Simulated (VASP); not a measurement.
# Which magnetic order does MnCuO2 (Crednerite) take?, part 2 of 4

Wanted: the lowest of several collinear orders of MnCuO2 (Crednerite). The start is a cell from a database of measured crystal structures.

VASP 6.6.1, plane waves and PAW; the level of theory is named at each step.

So far. Step 2 (Relax in the ferromagnetic state): The run met its time limit with a largest force of 0.08 eV/Å at its last finished step, short of the threshold. The session accepts it under a looser, picked bar, without proof that a minimum is near.

The database entry behind the starting cell differs from later determinations by our own check (a about 1 % short, old inner coordinates), so it need not match the best structure at ambient conditions.

### 3. Magnetic order, start order fm, signs ++++ (continued)

Level of this step: LDA, DFT+U (Cu d 6 eV, Mn d 2 eV), spin-polarised, from parallel moments; plane waves and PAW (Cu, Mn, O) (VASP).

From OUTCAR (step 3):

```text
ion  position               nearest neighbor table
   1  0.500  0.250  0.500-   5 1.79   7 1.79
   2  0.500  0.750  0.500-   6 1.79   8 1.79
   3  0.000  0.000  0.000-   5 1.91   8 1.91   6 1.91   7 1.91   6 2.21   7 2.21   4 2.86   4 2.86
                             4 3.07   4 3.07
   4  0.000  0.500  0.000-   6 1.91   7 1.91   5 1.91   8 1.91   8 2.21   5 2.21   3 2.86   3 2.86
                             3 3.07   3 3.07
   5  0.589  0.295  0.818-   1 1.79   3 1.91   4 1.91   4 2.21
   6  0.589  0.795  0.818-   2 1.79   4 1.91   3 1.91   3 2.21
   7  0.411  0.205  0.182-   1 1.79   4 1.91   3 1.91   3 2.21
   8  0.411  0.705  0.182-   2 1.79   3 1.91   4 1.91   4 2.21

  LATTYP: Found a triclinic cell.
 ALAT       =     3.0697096013
 B/A-ratio  =     1.8602656322
 C/A-ratio  =     1.8961682274
 COS(alpha) =     0.0000281965
 COS(beta)  =     0.2323916215
 COS(gamma) =     0.4650838136

 Subroutine GETGRP returns: Found  2 space group operations
 (whereof  2 operations were pure point group operations)

The static configuration has the point symmetry S_2 .

 Found     43 irreducible k-points:

   k-points           NKPTS =     43   k-points in BZ     NKDIM =     43   number of bands    NBANDS=     44

   dimension x,y,z NGX =    24 NGY =   48 NGZ =   42
   dimension x,y,z NGXF=    48 NGYF=   96 NGZF=   84

   ENCUT  =  480.0 eV  35.28 Ry    5.94 a.u.   5.48 10.97 10.40*2*pi/ulx,y,z

   NELECT =      60.0000    total number of electrons

 k-points in reciprocal lattice and weights: Automatic mesh
   0.00000000  0.00000000  0.00000000       0.012
   0.14285714  0.00000000  0.00000000       0.024
   0.28571429  0.00000000  0.00000000       0.024
   0.42857143  0.00000000  0.00000000       0.024
   0.00000000  0.25000000  0.00000000       0.024
   0.14285714  0.25000000  0.00000000       0.024
   0.28571429  0.25000000  0.00000000       0.024
   0.42857143  0.25000000  0.00000000       0.024
  -0.42857143  0.25000000 -0.00000000       0.024
[...]
-0.28571429 -0.25000000  0.33333333       0.024
  -0.14285714 -0.25000000  0.33333333       0.024

atom =   1  type =  1  l = 2

 onsite density matrix

spin component  1

  0.9546 -0.0014 -0.0000  0.0000 -0.0000
 -0.0014  0.9616  0.0000 -0.0000 -0.0000
 -0.0000  0.0000  0.8874  0.0012 -0.0016
  0.0000 -0.0000  0.0012  0.9713  0.0004
 -0.0000 -0.0000 -0.0016  0.0004  0.9538

spin component  2

  0.9542 -0.0002  0.0000  0.0000 -0.0000
 -0.0002  0.9693 -0.0000  0.0000 -0.0000
  0.0000 -0.0000  0.8758 -0.0003 -0.0003
  0.0000  0.0000 -0.0003  0.9683  0.0009
 -0.0000 -0.0000 -0.0003  0.0009  0.9538

 occupancies and eigenvectors

  o =  0.8758  v =  0.0000  0.0000  0.0000  0.0000  0.0000 -0.0000  0.0001  1.0000  0.0033  0.0042      0.0000  0.0000  0.0000  0.0000  0.0000  0.0000  0.0000  0.0000  0.0000  0.0000
  o =  0.8873  v =  0.0001 -0.0001  0.9996 -0.0145  0.0245  0.0000  0.0000  0.0000  0.0000  0.0000      0.0000  0.0000  0.0000  0.0000  0.0000  0.0000  0.0000  0.0000  0.0000  0.0000
  o =  0.9537  v =  0.0000  0.0000  0.0000  0.0000  0.0000 -0.0017 -0.0000  0.0040  0.0597 -0.9982      0.0000  0.0000  0.0000  0.0000  0.0000  0.0000  0.0000  0.0000  0.0000  0.0000
  o =  0.9538  v =  0.0017  0.0004 -0.0247 -0.0199  0.9995  0.0000  0.0000  0.0000  0.0000  0.0000      0.0000  0.0000  0.0000  0.0000  0.0000  0.0000  0.0000  0.0000  0.0000  0.0000
  o =  0.9542  v =  0.0000  0.0000  0.0000  0.0000  0.0000  0.9999  0.0115  0.0000  0.0000 -0.0017      0.0000  0.0000  0.0000  0.0000  0.0000  0.0000  0.0000  0.0000  0.0000  0.0000
  o =  0.9543  v =  0.9825  0.1861 -0.0000  0.0001 -0.0017  0.0000  0.0000  0.0000  0.0000  0.0000      0.0000  0.0000  0.0000  0.0000  0.0000  0.0000  0.0000  0.0000  0.0000  0.0000
  o =  0.9619  v =  0.1861 -0.9825 -0.0001 -0.0007  0.0001  0.0000  0.0000  0.0000  0.0000  0.0000      0.0000  0.0000  0.0000  0.0000  0.0000  0.0000  0.0000  0.0000  0.0000  0.0000
  o =  0.9684  v =  0.0000  0.0000  0.0000  0.0000  0.0000 -0.0001  0.0002  0.0035 -0.9982 -0.0597      0.0000  0.0000  0.0000  0.0000  0.0000  0.0000  0.0000  0.0000  0.0000  0.0000
  o =  0.9693  v =  0.0000  0.0000  0.0000  0.0000  0.0000  0.0115 -0.9999  0.0001 -0.0002  0.0000      0.0000  0.0000  0.0000  0.0000  0.0000  0.0000  0.0000  0.0000  0.0000  0.0000
  o =  0.9714  v = -0.0001  0.0007 -0.0140 -0.9997 -0.0203  0.0000  0.0000  0.0000  0.0000  0.0000      0.0000  0.0000  0.0000  0.0000  0.0000  0.0000  0.0000  0.0000  0.0000  0.0000

atom =   2  type =  1  l = 2

 onsite density matrix

spin component  1

spin component  2

 occupancies and eigenvectors

atom =   3  type =  2  l = 2

 onsite density matrix

spin component  1

  0.8006  0.2154 -0.0000  0.0000  0.0000
  0.2154  0.6181  0.0000 -0.0001 -0.0001
 -0.0000  0.0000  0.9464 -0.0057  0.0009
  0.0000 -0.0001 -0.0057  0.9561  0.0086
  0.0000 -0.0001  0.0009  0.0086  0.9608

spin component  2

  0.1388 -0.1035 -0.0000 -0.0000 -0.0000
 -0.1035  0.2165 -0.0000 -0.0000  0.0000
 -0.0000 -0.0000  0.0582 -0.0089  0.0050
 -0.0000 -0.0000 -0.0089  0.1193  0.0409
 -0.0000  0.0000  0.0050  0.0409  0.1187

 occupancies and eigenvectors

  o =  0.0541  v =  0.0000  0.0000  0.0000  0.0000  0.0000 -0.0005 -0.0004 -0.9249 -0.2848  0.2518      0.0000  0.0000  0.0000  0.0000  0.0000  0.0000  0.0000  0.0000  0.0000  0.0000
  o =  0.0671  v =  0.0000  0.0000  0.0000  0.0000  0.0000  0.8221  0.5693 -0.0008  0.0002 -0.0001      0.0000  0.0000  0.0000  0.0000  0.0000  0.0000  0.0000  0.0000  0.0000  0.0000
  o =  0.0822  v =  0.0000  0.0000  0.0000  0.0000  0.0000  0.0004  0.0003  0.3791 -0.6422  0.6662      0.0000  0.0000  0.0000  0.0000  0.0000  0.0000  0.0000  0.0000  0.0000  0.0000
  o =  0.1600  v =  0.0000  0.0000  0.0000  0.0000  0.0000 -0.0000 -0.0001 -0.0280  0.7117  0.7019      0.0000  0.0000  0.0000  0.0000  0.0000  0.0000  0.0000  0.0000  0.0000  0.0000
  o =  0.2882  v =  0.0000  0.0000  0.0000  0.0000  0.0000 -0.5693  0.8221  0.0000  0.0000  0.0001      0.0000  0.0000  0.0000  0.0000  0.0000  0.0000  0.0000  0.0000  0.0000  0.0000
  o =  0.4755  v =  0.5522 -0.8337  0.0001 -0.0002 -0.0001  0.0000  0.0000  0.0000  0.0000  0.0000      0.0000  0.0000  0.0000  0.0000  0.0000  0.0000  0.0000  0.0000  0.0000  0.0000
  o =  0.9425  v =  0.0141  0.0094  0.8087  0.5168 -0.2804  0.0000  0.0000  0.0000  0.0000  0.0000      0.0000  0.0000  0.0000  0.0000  0.0000  0.0000  0.0000  0.0000  0.0000  0.0000
  o =  0.9433  v =  0.8336  0.5522 -0.0144 -0.0076  0.0049  0.0000  0.0000  0.0000  0.0000  0.0000      0.0000  0.0000  0.0000  0.0000  0.0000  0.0000  0.0000  0.0000  0.0000  0.0000
  o =  0.9531  v = -0.0008 -0.0006 -0.5717  0.5792 -0.5811  0.0000  0.0000  0.0000  0.0000  0.0000      0.0000  0.0000  0.0000  0.0000  0.0000  0.0000  0.0000  0.0000  0.0000  0.0000
  o =  0.9677  v =  0.0007  0.0007  0.1379 -0.6303 -0.7640  0.0000  0.0000  0.0000  0.0000  0.0000      0.0000  0.0000  0.0000  0.0000  0.0000  0.0000  0.0000  0.0000  0.0000  0.0000

atom =   4  type =  2  l = 2

 onsite density matrix

spin component  1

spin component  2

 occupancies and eigenvectors

 average (electrostatic) potential at core
       1 -65.4604       2 -65.4604       3 -46.3702       4 -46.3702       5 -72.3197
       6 -72.3197       7 -72.3197       8 -72.3197

 E-fermi :   5.0365

 spin component 1
 k-point     1 :       0.0000    0.0000    0.0000
  band No.  band energies     occupation
    ...
     30       2.1073      1.00000
     31       2.1834      1.00000
     32       3.4796      1.00000
     33       4.2940      1.00000
     34       4.9383      0.99725
     35       5.7230      0.00000
     36       6.4502      0.00000
     37       6.7497      0.00000
     38       7.9092      0.00000
     39      10.5786      0.00000
    ...

 k-point     2 :       0.1429    0.0000    0.0000
  band No.  band energies     occupation
    ...
     30       2.4469      1.00000
     31       2.4829      1.00000
     32       3.3058      1.00000
     33       4.1426      1.00000
     34       4.6512      1.00000
     35       5.5876      0.00000
     36       5.9999      0.00000
     37       7.1276      0.00000
     38       8.1458      0.00000
     39      11.5009      0.00000
    ...

 k-point     3 :       0.2857    0.0000    0.0000
  band No.  band energies     occupation
    ...
     30       2.4613      1.00000
     31       2.8202      1.00000
     32       3.1093      1.00000
     33       4.0125      1.00000
     34       4.2168      1.00000
     35       5.5987      0.00000
     36       5.7463      0.00000
     37       7.6030      0.00000
     38       8.2992      0.00000
     39      11.6130      0.00000
    ...

 k-point     4 :       0.4286    0.0000    0.0000
  band No.  band energies     occupation
    ...
     30       2.3636      1.00000
     31       2.9352      1.00000
     32       3.3060      1.00000
     33       4.2185      1.00000
     34       4.2649      1.00000
     35       5.6879      0.00000
     36       6.2848      0.00000
     37       7.6319      0.00000
     38       7.8486      0.00000
     39      10.9818      0.00000
    ...

 k-point     5 :       0.0000    0.2500    0.0000
  band No.  band energies     occupation
    ...
     30       2.3588      1.00000
     31       2.5758      1.00000
     32       3.0148      1.00000
     33       4.2192      1.00000
     34       4.7126      1.00000
     35       5.6331      0.00000
     36       6.0811      0.00000
     37       7.0556      0.00000
     38       7.7673      0.00000
     39      11.5334      0.00000
    ...

 k-point     6 :       0.1429    0.2500    0.0000
  band No.  band energies     occupation
    ...
     30       2.3669      1.00000
     31       2.5692      1.00000
     32       3.4064      1.00000
     33       4.1079      1.00000
     34       4.4509      1.00000
     35       5.6957      0.00000
     36       6.4106      0.00000
     37       7.0764      0.00000
     38       8.3051      0.00000
     39      11.0948      0.00000
    ...

  Total        0.1842445      0.1379467     -0.0446801     -0.0002082      0.0004432     -0.0806720
  in kB        3.3868045      2.5357532     -0.8213154     -0.0038262      0.0081479     -1.4829224
  external PRESSURE =       1.7004141 kB  Pullay stress =       0.0000000 kB

  energy-cutoff  :      480.00
  volume of cell :       87.16
      direct lattice vectors                 reciprocal lattice vectors
     2.717476130 -1.427648752 -0.016110883     0.184281213 -0.350232565  0.048965820
     5.434903300  2.855177767 -0.032151861     0.092144440  0.175117263  0.024478796
    -1.494615037  0.000082443  5.625523018     0.001054399 -0.000002170  0.178041387

 POSITION                                       TOTAL-FORCE (eV/Angst)
 -----------------------------------------------------------------------------------
      1.97016      0.00001      2.79667         0.000000     -0.000000      0.000000
      4.68761      1.42760      2.78059         0.000000     -0.000000      0.000000
      0.00000      0.00000      0.00000         0.000000     -0.000000      0.000000
      2.71745      1.42759     -0.01608         0.000000     -0.000000      0.000000
      1.97953      0.00006      4.58281         0.077597     -0.000160     -0.047173
      4.69699      1.42765      4.56674         0.077597     -0.000160     -0.047173
      1.96078     -0.00004      1.01052        -0.077597      0.000160      0.047173
      4.67823      1.42755      0.99445        -0.077597      0.000160      0.047173
 -----------------------------------------------------------------------------------
    total drift:                                0.000000     -0.000000     -0.000000

  FREE ENERGIE OF THE ION-ELECTRON SYSTEM (eV)
  ---------------------------------------------------
  free  energy   TOTEN  =       -55.4682477290 eV

  energy  without entropy=      -55.4682402887  energy(sigma->0) =      -55.46824401

 total charge
# of ion       s       p       d       tot
------------------------------------------
    1        0.436   0.354   9.425  10.215
    2        0.436   0.354   9.425  10.215
    3        0.317   0.452   4.907   5.675
    4        0.317   0.452   4.907   5.675
    5        1.552   3.481   0.000   5.032
    6        1.552   3.481   0.000   5.032
    7        1.552   3.481   0.000   5.032
    8        1.552   3.481   0.000   5.032
--------------------------------------------------
tot          7.714  15.533  28.663  51.910

 magnetization (x)
# of ion       s       p       d       tot
------------------------------------------
    1        0.017   0.011   0.007   0.035
    2        0.017   0.011   0.007   0.035
    3        0.033   0.026   3.626   3.685
    4        0.033   0.026   3.626   3.685
    5        0.008   0.050   0.000   0.058
    6        0.008   0.050   0.000   0.058
    7        0.008   0.050   0.000   0.058
    8        0.008   0.050   0.000   0.058
--------------------------------------------------
tot          0.132   0.276   7.266   7.674

[... 6 further parts left out ...]
```

The magnetic state follows from one typed start and may not be the lowest. The gap is read on the k-mesh alone, so it is an upper bound where the band edges lie off the mesh. The data set Mn keeps the semicore shell frozen, which is cheaper and a little less accurate.

A gap read on the k-mesh alone can miss the band edges.

This step gave:

* electronic cycles: 17
* electrons: 60
* free energy (TOTEN): -55.4682 eV
* Fermi energy: 5.037 eV
* moment of the cell, from the last line of the log: 8 μB
* metallic: no
* gap on the k-mesh: 0.2051 eV
* least direct gap on the k-mesh: 0.5021 eV

Spin moment in the PAW sphere by atom:

```csv
atom,spin moment in the PAW sphere (μB)
Cu1,0.04
Cu2,0.04
Mn3,3.69
Mn4,3.69
O5,0.06
O6,0.06
O7,0.06
O8,0.06
```

Force by atom:

```csv
atom,x (eV/Å),y (eV/Å),z (eV/Å),size
Cu1,0.0000,0.0000,0.0000,0.0000
Cu2,0.0000,0.0000,0.0000,0.0000
Mn3,0.0000,0.0000,0.0000,0.0000
Mn4,0.0000,0.0000,0.0000,0.0000
O5,0.0776,-0.0002,-0.0472,0.0908
O6,0.0776,-0.0002,-0.0472,0.0908
O7,-0.0776,0.0002,0.0472,0.0908
O8,-0.0776,0.0002,0.0472,0.0908
```

Spin density in the bc plane at fractional x = 0.000, with atoms of Mn within 0.2 Å of it.

Ten even steps from '0' (0.0 e/Å³) to '9' (4.6 e/Å³), each cell a mean:
```
72000014751000026
20000001210000012
00000000000000000
00000000000000000
00000000000000000
00000000000000000
00000000000000000
00000000000000000
00000000000000000
00000000000000000
00000000000000000
00000000000000000
00000000000000000
10000000010000000
53100001442000003
95100004983000027
```
Columns run along b (6.1 Å), rows up along c (5.8 Å). Atoms in or near the plane, at fractional coordinates: Mn at (0.00, 0.00), Mn at (0.50, 0.00).

Valence density in the bc plane at fractional x = 0.000, with atoms of Mn within 0.2 Å of it. It is the smooth field of the valence electrons, not physical close to the nuclei.

Ten steps, logarithmic in the rise over the least value, from '0' (0.1 e/Å³) to '9' (5.6 e/Å³), each cell a mean:
```
97432258986322379
64332246764332356
33332223333322223
11221111112221011
01110000001100000
00100000001000000
11110001111100011
11110111111111111
11100111111101111
00000011000000111
00000010000000000
10001111100001111
22112222222112222
54322333554223334
87522336886322347
98522248997322369
```
Columns run along b (6.1 Å), rows up along c (5.8 Å). Atoms in or near the plane, at fractional coordinates: Mn at (0.00, 0.00), Mn at (0.50, 0.00).

The largest moment at the end is 3.69 μB, and the moments of the cell sum to 8.00 μB.

Measured cost of this study's runs, whether or not they are used above (VASP, SCF, MnCuO2, 8 atoms, k-mesh 7×4×3, cutoff 480 eV), all on 2 MPI ranks of Intel Xeon Platinum 8259CL at 2.50GHz (Skylake/Cascade Lake), shared host:

| level | runs | wall time |
| --- | --- | --- |
| LDA+U, spin-polarised | 5 | 3.2 to 3.3 min each |
| LDA+U | 1 | 1.9 min |

(Part 2 of 4 ends here.)

[Lines on the potential files, build, host, timing and source positions are cut from VASP's logs without a mark.]

[Logs are printed without paths, hosts, clocks, repeated set-up lines and the standing remarks that a program may print on its own settings, such as how far it seeks lower states.]

[Hosts, paths, dates, database ids (printed as entryN), source tags and the programs' standing remarks are cut or masked in the printed files.]

[Runs that stopped without an error message from VASP are left out.]

[In band tables of VASP the shares of atoms and orbitals are scaled to a sum of 1 inside the atoms' spheres.]
